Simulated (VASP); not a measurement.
# Lattice of TePd across functionals and dispersion corrections, part 2 of 4

Aim: relax TePd at several levels and hold each cell against experiment. The start is a cell from a database of measured crystal structures.

VASP 6.6.1, plane waves and PAW; the level of theory is named at each step.

Still holding for the runs below: The k-mesh is coarse for a metal.

So far. Step 2 (Relaxation with LDA, k-mesh 5×5×4): It ends with forces that vanish by symmetry and a pressure of -0.02 GPa. The volume lies -2.8 % from that of the database's start, which holds the thermal and zero-point expansion of its experiment. The conventional cell has a = 4.132 and c = 5.566 Å.

**3. Relaxation with PBEsol, k-mesh 5×5×4**

This step: PBEsol; plane waves and PAW (Te, Pd) (VASP 6.6.1).

PBEsol restores the gradient expansion of exchange and is tuned for the cells of solids.

INCAR reads:

```
SYSTEM = TePd
PREC = Accurate
ENCUT = 520
EDIFF = 1E-06
NELM = 100
ISMEAR = -1
SIGMA = 0.05
LREAL = .FALSE.
ALGO = Normal
GGA = PS
NBANDS = 22
LASPH = .TRUE.
LORBIT = 11
LWAVE = .FALSE.
LCHARG = .FALSE.
KPAR = 4
IBRION = 2
NSW = 60
ISIF = 3
EDIFFG = -0.01
```

POSCAR reads:

```
TePd
1.0
    4.1521000000      0.0000000000      0.0000000000
   -2.0760500000      3.5958240791      0.0000000000
    0.0000000000      0.0000000000      5.6719000000
Te Pd
2 2
Direct
    0.3333333333      0.6666666667      0.2500000000
    0.6666666667      0.3333333333      0.7500000000
    0.0000000000      0.0000000000      0.0000000000
    0.0000000000      0.0000000000      0.5000000000
```

KPOINTS reads:

```
Automatic mesh
0
Gamma
5 5 4
0 0 0
```

PAW data sets: Te and Pd (PBE family, release 64).

The run is started by

```console
$ mpirun -np 4 vasp_std
```

What it wrote:

```text
[banner, memory and clock lines left out]
running    4 mpi-ranks, on    1 nodes
 distrk:  each k-point on    1 cores,    4 groups
 distr:  one band on    1 cores,    1 groups

 POSCAR found type information on POSCAR TePd
 POSCAR found :  2 types and       4 ions
 [... a notice as in an earlier step ...]

 LDA part: xc-table for (Slater+PW92), standard interpolation
 POSCAR, INCAR and KPOINTS ok, starting setup
 FFT: planning ... GRIDC
 FFT: planning ... GRID_SOFT
 FFT: planning ... GRID
 WAVECAR not read
 entering main loop
       N       E                     dE             d eps       ncg     rms          rms(c)
DAV:   1     0.173239167061E+03    0.17324E+03   -0.14101E+04   660   0.129E+03
DAV:   2    -0.132298775543E+02   -0.18647E+03   -0.17514E+03   744   0.259E+02
DAV:   3    -0.206983487620E+02   -0.74685E+01   -0.72344E+01   812   0.511E+01
DAV:   4    -0.208107650024E+02   -0.11242E+00   -0.11236E+00   772   0.667E+00
DAV:   5    -0.208131646080E+02   -0.23996E-02   -0.23995E-02   792   0.954E-01    0.152E+01
DAV:   6    -0.205776244820E+02    0.23554E+00   -0.74738E-01   726   0.815E+00    0.884E+00
DAV:   7    -0.205288890427E+02    0.48735E-01   -0.26891E-01   708   0.509E+00    0.270E+00
DAV:   8    -0.204949732776E+02    0.33916E-01   -0.13709E-01   714   0.369E+00    0.986E-01
DAV:   9    -0.204952069469E+02   -0.23367E-03   -0.47182E-03   732   0.412E-01    0.735E-01
DAV:  10    -0.204946884337E+02    0.51851E-03   -0.45429E-03   702   0.522E-01    0.195E-01
DAV:  11    -0.204944572938E+02    0.23114E-03   -0.35368E-04   774   0.197E-01    0.149E-01
DAV:  12    -0.204944335837E+02    0.23710E-04   -0.85716E-05   714   0.608E-02    0.469E-02
DAV:  13    -0.204944292214E+02    0.43623E-05   -0.81627E-06   750   0.224E-02    0.117E-02
DAV:  14    -0.204944283136E+02    0.90785E-06   -0.21631E-06   456   0.136E-02
   1 F= -.20494428E+02 E0= -.20486310E+02  d E =-.204944E+02
 curvature:   0.00 expect dE= 0.000E+00 dE for cont linesearch  0.000E+00
 trial: gam= 0.00000 g(F)=  0.811E-47 g(S)=  0.153E-01 ort = 0.000E+00 (trialstep = 0.100E+01)
 search vector abs. value=  0.153E-01
 bond charge predicted
       N       E                     dE             d eps       ncg     rms          rms(c)
DAV:   1    -0.206488603108E+02   -0.15443E+00   -0.26581E+00   690   0.141E+01    0.281E+00
DAV:   2    -0.205248999730E+02    0.12396E+00   -0.74169E-01   708   0.869E+00    0.115E+00
DAV:   3    -0.204984156100E+02    0.26484E-01   -0.59310E-02   708   0.271E+00    0.558E-01
DAV:   4    -0.204951887972E+02    0.32268E-02   -0.99868E-03   714   0.457E-01    0.208E-01
DAV:   5    -0.204944635232E+02    0.72527E-03   -0.24406E-03   740   0.343E-01    0.195E-01
DAV:   6    -0.204945421375E+02   -0.78614E-04   -0.33902E-04   742   0.144E-01    0.103E-01
DAV:   7    -0.204945070781E+02    0.35059E-04   -0.55757E-05   696   0.760E-02    0.816E-02
DAV:   8    -0.204945058793E+02    0.11988E-05   -0.10790E-05   714   0.167E-02    0.120E-02
DAV:   9    -0.204945057150E+02    0.16435E-06   -0.44146E-07   348   0.646E-03
   2 F= -.20494506E+02 E0= -.20486909E+02  d E =-.774014E-04
[...]
3 F= -.20498312E+02 E0= -.20490463E+02  d E =-.388378E-02
[...]
4 F= -.20499075E+02 E0= -.20491183E+02  d E =-.763238E-03
 trial-energy change:   -0.000763  1 .order   -0.000775   -0.001088   -0.000461
 step:   1.7387(harm=  1.5632)  dis= 0.00000  next Energy=   -20.499281 (dE=-0.968E-03)
 bond charge predicted
       N       E                     dE             d eps       ncg     rms          rms(c)
DAV:   1    -0.205008023867E+02   -0.17268E-02   -0.85408E-02   684   0.193E+00    0.220E-01
DAV:   2    -0.204996020765E+02    0.12003E-02   -0.21372E-03   696   0.457E-01    0.117E-01
DAV:   3    -0.204992952697E+02    0.30681E-03   -0.50165E-04   720   0.209E-01    0.594E-02
DAV:   4    -0.204992073779E+02    0.87892E-04   -0.15397E-04   714   0.948E-02    0.205E-02
DAV:   5    -0.204992073667E+02    0.11213E-07   -0.12493E-05   742   0.239E-02    0.134E-02
DAV:   6    -0.204992071280E+02    0.23873E-06   -0.96469E-07   342   0.708E-03
   5 F= -.20499207E+02 E0= -.20491267E+02  d E =-.895030E-03
 curvature:  -0.79 expect dE=-0.155E-04 dE for cont linesearch -0.154E-04
 trial: gam= 0.00000 g(F)=  0.259E-47 g(S)=  0.196E-04 ort =-0.160E-03 (trialstep = 0.107E+01)
 search vector abs. value=  0.196E-04
 reached required accuracy - stopping structural energy minimisation
```

Wall time 39 s (4 MPI ranks of AMD EPYC 7R43, shared host); peak memory 0.72 GiB.

From OUTCAR (step 3):

```text
 Found     15 irreducible k-points:

   NELECT =      32.0000    total number of electrons

 E-fermi :   9.2507

 k-point     1 :       0.0000    0.0000    0.0000
  band No.  band energies     occupation
    ...
     11       7.0662      2.00000
     12       7.0662      2.00000
     13       8.0965      2.00000
     14       8.0965      2.00000
     15       9.0337      1.97427
     16       9.7639      0.00007
     17      11.0132      0.00000
     18      11.0132      0.00000
     19      11.4423      0.00000
     20      12.5693      0.00000
    ...

 k-point     2 :       0.2000   -0.0000    0.0000
  band No.  band energies     occupation
    ...
     11       6.8549      2.00000
     12       7.0067      2.00000
     13       7.0677      2.00000
     14       7.6598      2.00000
     15       8.7417      1.99992
     16       9.4022      0.09229
     17      10.1597      0.00000
     18      10.9775      0.00000
     19      12.7691      0.00000
     20      14.1318      0.00000
    ...

  Total       -0.0167116     -0.0167116      0.0326125      0.0000000      0.0000000      0.0000000
  in kB       -0.3194440     -0.3194440      0.6233908      0.0000000      0.0000000      0.0000000
  external PRESSURE =      -0.0051657 kB  Pullay stress =       0.0000000 kB

  energy-cutoff  :      520.00
  volume of cell :       83.82
      direct lattice vectors                 reciprocal lattice vectors
     4.153622150 -0.000000000 -0.000000000     0.240753724  0.138999227 -0.000000000
    -2.076811075  3.597142300  0.000000000     0.000000000  0.277998455 -0.000000000
     0.000000000  0.000000000  5.609829560    -0.000000000 -0.000000000  0.178258535

 POSITION                                       TOTAL-FORCE (eV/Angst)
 -----------------------------------------------------------------------------------
     -0.00000      2.39809      1.40246        -0.000000      0.000000      0.000000
      2.07681      1.19905      4.20737         0.000000     -0.000000      0.000000
     -2.07681      3.59714      0.00000        -0.000000      0.000000      0.000000
     -2.07681      3.59714      2.80491        -0.000000     -0.000000      0.000000
 -----------------------------------------------------------------------------------
    total drift:                               -0.000000      0.000000     -0.000000

  FREE ENERGIE OF THE ION-ELECTRON SYSTEM (eV)
  ---------------------------------------------------
  free  energy   TOTEN  =       -20.4992071280 eV

  energy  without entropy=      -20.4833266801  energy(sigma->0) =      -20.49126690

 total charge
# of ion       s       p       d       tot
------------------------------------------
    1        1.394   1.831   0.081   3.306
    2        1.394   1.831   0.081   3.306
    3        0.431   0.479   8.612   9.522
    4        0.431   0.479   8.612   9.522
--------------------------------------------------
tot          3.650   4.621  17.385  25.656

[... 9 parts as in an earlier step ...]

[... 5 further parts left out ...]
```

CONTCAR:

```
TePd
   1.00000000000000
     4.1536221498909756   -0.0000000000000000   -0.0000000000000000
    -2.0768110749454878    3.5971422995740006    0.0000000000000000
     0.0000000000000000    0.0000000000000000    5.6098295604879862
  Te              Pd
     2     2
Direct
     0.3333333332999970    0.6666666667000030    0.2500000000000000
     0.6666666667000030    0.3333333332999970    0.7500000000000000
     0.0000000000000000    1.0000000000000000    0.0000000000000000
     0.0000000000000000    1.0000000000000000    0.5000000000000000
```

The PAW data sets were made with PBE, which is usual practice but a small mismatch for other functionals.

Relaxation path:

```csv
step,energy less that of the first step (eV),largest force (eV/Å),pressure (GPa),volume (Å³)
1,0.0000,0.0000,-1.15,84.68
2,-0.0001,0.0000,1.43,82.83
3,-0.0039,0.0000,0.13,83.74
4,-0.0046,0.0000,0.06,83.78
5,-0.0048,0.0000,0.00,83.82
```

```csv
"conventional cell, symmetrised",before,after,change
a (Å),4.152,4.154,+0.0 %
b (Å),4.152,4.154,+0.0 %
c (Å),5.672,5.610,-1.1 %
volume (Å³/atom),21.17,20.95,-1.0 %
```

Final coordinates:

```xyz
4
Lattice="4.1536 0.0000 0.0000 -2.0768 3.5971 0.0000 0.0000 0.0000 5.6098" Properties=species:S:1:pos:R:3 pbc="T T T"
Te    0.0000    2.3981    1.4025
Te    2.0768    1.1990    4.2074
Pd    0.0000    0.0000    0.0000
Pd    0.0000    0.0000    2.8049
```

This step gave:

```yaml
free_energy_toten: -20.50 eV
energy_at_zero_smearing: -20.49 eV
fermi_energy: 9.251 eV
pressure: -5.17e-4 GPa
scf_cycles_over_all_ionic_steps: 43
```

It ends at 20.95 Å³/atom, -1.0 % from the start, with 0.00 GPa left. The conventional cell has a = 4.154 and c = 5.610 Å.

**4. Relaxation with r2SCAN, k-mesh 5×5×4**

This step: r2SCAN; plane waves and PAW (Te, Pd) (VASP 6.6.1).

r2SCAN adds the kinetic-energy density, costs more than a GGA and is run with LASPH.

INCAR, as its differences from that of step 3:

```diff
@@ -9,5 +9,5 @@
 ALGO = Normal
-GGA = PS
+METAGGA = R2SCAN
+LASPH = .TRUE.
 NBANDS = 22
-LASPH = .TRUE.
 LORBIT = 11
```

POSCAR is that of step 3.

KPOINTS is that of step 3.

The run is started by

```console
$ mpirun -np 4 vasp_std
```

What it wrote:

```text
[banner, memory and clock lines left out]
running    4 mpi-ranks, on    1 nodes
[...]
[... a notice as in an earlier step ...]

 LDA part: xc-table for (None), standard interpolation
 POSCAR, INCAR and KPOINTS ok, starting setup
[...]
entering main loop
       N       E                     dE             d eps       ncg     rms          rms(c)
DAV:   1     0.950045009803E+02    0.95005E+02   -0.14553E+04   660   0.134E+03
DAV:   2    -0.981760673926E+02   -0.19318E+03   -0.18160E+03   744   0.267E+02
DAV:   3    -0.105800502065E+03   -0.76244E+01   -0.73780E+01   812   0.526E+01
DAV:   4    -0.105912668435E+03   -0.11217E+00   -0.11210E+00   752   0.679E+00
[...]
DAV:  12    -0.981482137683E+02    0.14513E-03   -0.42949E-04   714   0.225E-01    0.195E-02
DAV:  13    -0.981482199080E+02   -0.61397E-05   -0.30743E-05   732   0.346E-02    0.281E-02
DAV:  14    -0.981482204446E+02   -0.53653E-06   -0.64174E-07   420   0.518E-03
   1 F= -.98148220E+02 E0= -.98141706E+02  d E =-.981482E+02
[... from here on, the cycles between the ionic steps are left out ...]
   2 F= -.98145258E+02 E0= -.98137450E+02  d E =0.296204E-02
   3 F= -.98165258E+02 E0= -.98158161E+02  d E =-.170375E-01
   4 F= -.98165253E+02 E0= -.98158168E+02  d E =-.170330E-01
   5 F= -.98165428E+02 E0= -.98158346E+02  d E =-.174484E-03
   6 F= -.98165493E+02 E0= -.98158416E+02  d E =-.239448E-03
[...]
reached required accuracy - stopping structural energy minimisation
```

Run time: 2.6 min. Hardware: 4 MPI ranks; peak memory 0.8 GiB.

Parts of OUTCAR (step 4):

```text
  Total        0.0262322      0.0262322      0.0237252     -0.0000000      0.0000000      0.0000000
  in kB        0.4846329      0.4846329      0.4383174     -0.0000000      0.0000000      0.0000000
  external PRESSURE =       0.4691944 kB  Pullay stress =       0.0000000 kB

 POSITION                                       TOTAL-FORCE (eV/Angst)
 -----------------------------------------------------------------------------------
     -0.00000      2.41225      1.43409         0.000000     -0.000000      0.000000
      2.08907      1.20612      4.30227        -0.000000      0.000000      0.000000
     -0.00000      0.00000     -0.00000         0.000000     -0.000000      0.000000
      0.00000     -0.00000      2.86818        -0.000000     -0.000000      0.000000
 -----------------------------------------------------------------------------------
    total drift:                               -0.000000      0.000000     -0.000000

  FREE ENERGIE OF THE ION-ELECTRON SYSTEM (eV)
  ---------------------------------------------------
  free  energy   TOTEN  =       -98.1654929101 eV

  energy  without entropy=      -98.1513384138  energy(sigma->0) =      -98.15841566

[... 2 parts as in an earlier step ...]

[... 2 further parts left out ...]
[key lines of the parts left out:]
E-fermi :   8.7945
```

The steps of the relaxation:

```csv
step,energy less that of the first step (eV),largest force (eV/Å),pressure (GPa),volume (Å³)
1,0.0000,0.0000,2.69,84.68
2,0.0030,0.0000,-2.63,89.12
3,-0.0170,0.0000,-0.02,86.76
4,-0.0170,0.0000,0.01,86.72
5,-0.0172,0.0000,0.04,86.72
6,-0.0173,0.0000,0.05,86.72
```

```csv
"conventional cell, symmetrised",before,after,change
a (Å),4.152,4.178,+0.6 %
b (Å),4.152,4.178,+0.6 %
c (Å),5.672,5.736,+1.1 %
volume (Å³/atom),21.17,21.68,+2.4 %
```

Final coordinates:

```xyz
4
Lattice="4.1781 0.0000 0.0000 -2.0891 3.6184 0.0000 0.0000 0.0000 5.7364" Properties=species:S:1:pos:R:3 pbc="T T T"
Te    0.0000    2.4122    1.4341
Te    2.0891    1.2061    4.3023
Pd    0.0000    0.0000    0.0000
Pd    0.0000    0.0000    2.8682
```

It ends at 21.68 Å³/atom, +2.4 % from the start, with 0.05 GPa left. The conventional cell has a = 4.178 and c = 5.736 Å.

**5. Relaxation with r2SCAN + rVV10, k-mesh 5×5×4**

This step: r2SCAN with rVV10; plane waves and PAW (Te, Pd) (VASP 6.6.1).

LUSE_VDW switches on a nonlocal correlation term for dispersion.

INCAR, as its differences from that of step 4:

```diff
@@ -10,2 +10,6 @@
 METAGGA = R2SCAN
+LUSE_VDW = .TRUE.
+IVDW_NL = 2
+BPARAM = 11.95
+CPARAM = 0.0093
 LASPH = .TRUE.
```

POSCAR is that of step 4.

KPOINTS is that of step 4.

The run is started by

```console
$ mpirun -np 4 vasp_std
```

What it wrote:

```text
[banner, memory and clock lines left out]
running    4 mpi-ranks, on    1 nodes
[...]
|                                                                             |
|               ----> ADVICE to this user running VASP <----                  |
|                                                                             |
|     You have switched on vdW-DFT.                                           |
|     This routine was written and supplied by Jiri Klimes. We recommend      |
|     that you carefully read and cite the following publications:            |
|       J. Klimes, D.R. Bowler, A. Michelides                                 |
|          J. Phys.: Cond Matt. 22 022201 (2010)                              |
|       J. Klimes, D.R. Bowler, A. Michelides                                 |
|          Phys. Rev. B. 83, 195131 (2011)                                    |
|     and references therein.                                                 |
|                                                                             |

[...]
DAV:  13    -0.972931450349E+02   -0.50768E-05   -0.26034E-05   732   0.331E-02    0.254E-02
Total rVV10 correction in eV:      0.8539578    46.6563836
Total rVV10 correction in eV:      0.8539578    46.6563836
Total rVV10 correction in eV:      0.8539578    46.6563836
Total rVV10 correction in eV:      0.8539578    46.6563836
DAV:  14    -0.972931454373E+02   -0.40235E-06   -0.49850E-07   420   0.461E-03
Total rVV10 correction in eV:      0.8539692    46.6563836
Total rVV10 correction in eV:      0.8539692    46.6563836
Total rVV10 correction in eV:      0.8539692    46.6563836
Total rVV10 correction in eV:      0.8539692    46.6563836
Total rVV10 correction in eV:      0.8539796    46.6563836
Total rVV10 correction in eV:      0.8539796    46.6563836
Total rVV10 correction in eV:      0.8539796    46.6563836
Total rVV10 correction in eV:      0.8539796    46.6563836
   1 F= -.97293145E+02 E0= -.97286594E+02  d E =-.972931E+02
[... from here on, the cycles between the ionic steps are left out ...]
   2 F= -.97291495E+02 E0= -.97284238E+02  d E =0.165001E-02
   3 F= -.97298622E+02 E0= -.97291755E+02  d E =-.547663E-02
   4 F= -.97298705E+02 E0= -.97291841E+02  d E =-.834146E-04
   5 F= -.97298735E+02 E0= -.97291874E+02  d E =-.113133E-03
[...]
reached required accuracy - stopping structural energy minimisation
```

It took 5.5 min on 4 MPI ranks; peak memory 1.4 GiB.

Parts of OUTCAR (step 5):

```text
  Total        0.0053294      0.0053294      0.0022119      0.0000000     -0.0000000      0.0000000
  in kB        0.0994753      0.0994753      0.0412864      0.0000000     -0.0000000      0.0000000
  external PRESSURE =       0.0800790 kB  Pullay stress =       0.0000000 kB

 POSITION                                       TOTAL-FORCE (eV/Angst)
 -----------------------------------------------------------------------------------
     -0.00000      2.40520      1.42777         0.000000      0.000000      0.000000
      2.08297      1.20260      4.28332        -0.000000     -0.000000      0.000000
     -0.00000      0.00000      5.71109         0.000000      0.000000      0.000000
      4.16593      0.00000      2.85554         0.000000      0.000000      0.000000
 -----------------------------------------------------------------------------------
    total drift:                               -0.000000      0.000000     -0.000000

  FREE ENERGIE OF THE ION-ELECTRON SYSTEM (eV)
  ---------------------------------------------------
  free  energy   TOTEN  =       -97.2987351960 eV

  energy  without entropy=      -97.2850131868  energy(sigma->0) =      -97.29187419

[... 2 parts as in an earlier step ...]

[... 2 further parts left out ...]
[key lines of the parts left out:]
E-fermi :   8.9476
```

The steps of the relaxation:

```csv
step,energy less that of the first step (eV),largest force (eV/Å),pressure (GPa),volume (Å³)
1,0.0000,0.0000,1.53,84.68
2,0.0016,0.0000,-1.66,87.19
3,-0.0055,0.0000,-0.01,85.84
4,-0.0056,0.0000,0.00,85.84
5,-0.0056,0.0000,0.01,85.84
```

```csv
"conventional cell, symmetrised",before,after,change
a (Å),4.152,4.166,+0.3 %
b (Å),4.152,4.166,+0.3 %
c (Å),5.672,5.711,+0.7 %
volume (Å³/atom),21.17,21.46,+1.4 %
```

Final coordinates:

```xyz
4
Lattice="4.1659 0.0000 0.0000 -2.0830 3.6078 0.0000 0.0000 0.0000 5.7111" Properties=species:S:1:pos:R:3 pbc="T T T"
Te    0.0000    2.4052    1.4278
Te    2.0830    1.2026    4.2833
Pd    0.0000    0.0000    0.0000
Pd    0.0000    0.0000    2.8555
```

It ends at 21.46 Å³/atom, +1.4 % from the start, with 0.01 GPa left. The conventional cell has a = 4.166 and c = 5.711 Å. Against plain r2SCAN, the dispersion term moves a by -0.3 % and c by -0.4 %.

(Continued in part 3 of 4.)

[Lines on the potential files, build, host, timing and source positions are cut from VASP's logs without a mark.]

[Logs are printed without paths, hosts, clocks, repeated set-up lines and the standing remarks that a program may print on its own settings, such as how far it seeks lower states.]

[Hosts, paths, dates, database ids (printed as entryN), source tags and the programs' standing remarks are cut or masked in the printed files.]

[A measured line is paired with the nearest computed mode of its activity, which favours agreement.]

[In band tables of VASP the shares of atoms and orbitals are scaled to a sum of 1 inside the atoms' spheres.]
